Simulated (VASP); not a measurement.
# CsI (Fm-3m) in VASP: settings compared, part 2 of 2

VASP 6.6.1. Earlier steps stand in the parts before.

## Step 4: Dielectric tensor, PBE+D4

The input, INCAR:

```
ALGO = Normal ; EDIFF = 1E-8
ENCUT = 520 ; GGA = PE
ISIF = 2 ; ISMEAR = 0
IVDW = 13 ; LASPH = True
LCHARG = False ; LEPSILON = True
LREAL = False ; LWAVE = False
NELM = 80 ; PREC = Accurate
SIGMA = 0.05
```

The input, KPOINTS:

```
k-points
0
Gamma
  6 6 6
```

The input, POSCAR:

```
CsI
5.5226
    0.000000000000      0.707109197117      0.707109197117
    0.707109197117      0.000000000000      0.707109197117
    0.707109197117      0.707109197117      0.000000000000
Cs I
1 1
Direct
    0.0000000000      0.0000000000      0.0000000000
    0.5000000000      0.5000000000      0.5000000000
```

Potentials or basis: VASP PAW PBE potentials, release 64 (Cs_sv, I).

Command:

```bash
$ cat potpaw_PBE.64/Cs_sv/POTCAR potpaw_PBE.64/I/POTCAR > POTCAR
$ mpirun -np 1 vasp_std > vasp.out
```

OUTCAR:

```text
EDIFF = 1E-8
   ENCUT = 520
   GGA = PE
   ISIF = 2
   ISMEAR = 0
   IVDW = 13
   LASPH = True
   LEPSILON = True
   LREAL = False
   NELM = 80
   PREC = Accurate

 ion  position               nearest neighbor table
   1  0.000  0.000  0.000-
   2  0.500  0.500  0.500-

  LATTYP: Found a face centered cubic cell.
 ALAT       =     7.8101625040

  Lattice vectors:

 A1 = (   0.0000000000,   3.9050812520,   3.9050812520)
 A2 = (   3.9050812520,   0.0000000000,   3.9050812520)
 A3 = (   3.9050812520,   3.9050812520,   0.0000000000)

Analysis of symmetry for initial positions (statically):
=====================================================================
 Subroutine PRICEL returns:
 Original cell was already a primitive cell.

 Routine SETGRP: Setting up the symmetry group for a
 face centered cubic supercell.

 Subroutine GETGRP returns: Found 48 space group operations
 (whereof 48 operations were pure point group operations)
 out of a pool of 48 trial point group operations.

The static configuration has the point symmetry O_h .
[... 456 lines left out ...]
  ---------------------------------------------------
  ---------------------------------------------------
  free energy    TOTEN  =        -0.66456332 eV

  energy without entropy =       -0.66456332

------------------------ aborting loop because EDIFF is reached ----------------------------------------

  DFT-D4 for vdW energy calculation

  Edisp (eV):   -0.29517

 PIEZOELECTRIC TENSOR FIELD DIRECTION 3  (e Angst)
 -----------------------------------------------------------------------------
    -0.00019  0.00000 -0.00000           (  0.00001  0.00000  0.00000)
     0.00000 -0.00019  0.00000           (  0.00000  0.00001  0.00000)
     0.00000 -0.00000 -0.00115           (  0.00000  0.00000  0.00001)

 PIEZOELECTRIC TENSOR FIELD DIRECTION 3  (C/m^2)
 -----------------------------------------------------------------------------
    -0.00002  0.00000 -0.00000
     0.00000 -0.00002  0.00000
     0.00000 -0.00000 -0.00016

 MACROSCOPIC STATIC DIELECTRIC TENSOR (including local field effects in DFT)
 ------------------------------------------------------
           2.725407     0.000000     0.000000
          -0.000000     2.725407     0.000000
          -0.000000    -0.000000     2.725407
 ------------------------------------------------------

 PIEZOELECTRIC TENSOR (including local field effects)  for field in x, y, z        (e  Angst)
          XX          YY          ZZ          XY          YZ          ZX
  --------------------------------------------------------------------------------
  x     0.00000     0.00000     0.00000     0.00000     0.00000     0.00000
  y     0.00000     0.00000     0.00000     0.00000     0.00000     0.00000
  z     0.00000     0.00000     0.00000     0.00000     0.00000     0.00000

 PIEZOELECTRIC TENSOR (including local field effects)  for field in x, y, z        (C/m^2)
          XX          YY          ZZ          XY          YZ          ZX
  --------------------------------------------------------------------------------
  x     0.00000     0.00000     0.00000     0.00000     0.00000     0.00000
  y     0.00000     0.00000     0.00000     0.00000     0.00000     0.00000
  z     0.00000     0.00000     0.00000     0.00000     0.00000     0.00000

 BORN EFFECTIVE CHARGES (including local field effects) (in |e|, cummulative output)
 ---------------------------------------------------------------------------------
 ion    1
    1     1.22323     0.00000     0.00000
    2     0.00000     1.22323     0.00000
    3     0.00000     0.00000     1.22323
 ion    2
    1    -1.22323     0.00000     0.00000
    2     0.00000    -1.22323     0.00000
    3     0.00000     0.00000    -1.22323
```

OSZICAR:

```text
N       E                     dE             d eps       ncg     rms          rms(c)
DAV:   1     0.997930984030E+02    0.99793E+02   -0.59507E+03   384   0.107E+03
DAV:   2     0.381978796701E+01   -0.95973E+02   -0.89722E+02   584   0.165E+02
DAV:   3    -0.549694626959E+01   -0.93167E+01   -0.92993E+01   472   0.586E+01
[... 11 lines left out ...]
RMM:   7    -0.663613525920E+00   -0.12414E-02   -0.28280E-05  1259   0.358E-02    0.141E-02
RMM:   8    -0.664447592616E+00   -0.83407E-03   -0.78871E-06  1227   0.174E-02    0.518E-03
RMM:   9    -0.664574252394E+00   -0.12666E-03   -0.19526E-06  1270   0.903E-03    0.168E-03
RMM:  10    -0.664555330597E+00    0.18922E-04   -0.60743E-08  1311   0.147E-03    0.304E-04
RMM:  11    -0.664568334059E+00   -0.13003E-04   -0.10974E-08  1321   0.880E-04    0.690E-05
RMM:  12    -0.664563621246E+00    0.47128E-05    0.26318E-08  1049   0.149E-04    0.178E-05
RMM:  13    -0.664563315856E+00    0.30539E-06    0.40778E-08   860   0.777E-05    0.809E-06
```

stdout:

```text
POSCAR found type information on POSCAR CsI
 POSCAR found :  2 types and       2 ions
 scaLAPACK will be used
 LDA part: xc-table for (Slater+PW92), standard interpolation
 POSCAR, INCAR and KPOINTS ok, starting setup
 FFT: planning ... GRIDC
 FFT: planning ... GRID_SOFT
 FFT: planning ... GRID
 WAVECAR not read
 entering main loop
 Linear response reoptimize wavefunctions to high precision
 Linear response G [H, r] |phi>, progress :
  Direction:   1
 Linear response G [H, r] |phi>, progress :
  Direction:   2
 Linear response G [H, r] |phi>, progress :
  Direction:   3
 Linear response to external field (no local field effect), progress :
  Direction:   1
 dielectric tensor                  component  1 :     3.281     0.160     0.092
 Linear response to external field (no local field effect), progress :
  Direction:   2
 dielectric tensor                  component  2 :     0.160     2.987    -0.121
 Linear response to external field (no local field effect), progress :
  Direction:   3
 dielectric tensor                  component  3 :     0.092    -0.121     2.914
 Linear response to external field, progress :
  Direction:   1
 dielectric tensor                  component  1 :     2.725     0.121     0.046
 Linear response to external field, progress :
  Direction:   2
 dielectric tensor                  component  2 :     0.085     2.725    -0.043
 Linear response to external field, progress :
  Direction:   3
 dielectric tensor                  component  3 :    -0.006     0.025     2.725
 Born effective charges drift removed
```

Run time: 4.9 min. Hardware: 1 thread of Intel Xeon Platinum 8488C (Sapphire Rapids), shared host; peak memory 0.36 GiB.

Results:

```yaml
Band_gap_on_the_k_mesh: 3.90 eV, direct
Electronic_dielectric_tensor_diagonal: 2.73
Born_charges_mean_of_the_diagonal: Cs +1.22; I -1.22 e
Dispersion_energy_per_atom: -0.148 eV
```

Electronic dielectric tensor:
```
2.73 0.00 0.00
0.00 2.73 0.00
0.00 0.00 2.73
```

Born effective charge tensors (e):
atom 1, Cs
```
1.22 0.00 0.00
0.00 1.22 0.00
0.00 0.00 1.22
```
atom 2, I
```
-1.22  0.00  0.00
 0.00 -1.22  0.00
 0.00  0.00 -1.22
```

Caveat: spin-orbit coupling is left out, which moves the levels of the heavy elements.

## Step 5: The runs side by side

```csv
task,level,potentials or basis,cell,cutoff (eV),smearing,further INCAR settings,gap on the mesh (eV)
electric field gradients,RPBE,"VASP PAW PBE potentials, release 64 (Cs_sv_GW, I_GW)",cell strained at random at fixed volume,600,gaussian 0.01 eV,ALGO = Normal; EDIFF = 1e-08,4.18
equation of state,SCAN+D4,"VASP PAW PBE potentials, release 54 (Cs_sv, I)",as given,500,tetrahedron,ALGO = Normal; EDIFF = 1.00e-06,-
dielectric tensor,PBE+D4,"VASP PAW PBE potentials, release 64 (Cs_sv, I)",as given,520,gaussian 0.05 eV,ALGO = Normal; EDIFF = 1e-08,3.90
```

Alike in all rows: no spin polarisation; k mesh 6 × 6 × 6.

Caveats: spin-orbit coupling is left out, which moves the levels of the heavy elements (some runs).

Absolute energies hang on the potentials; compare differences alone.
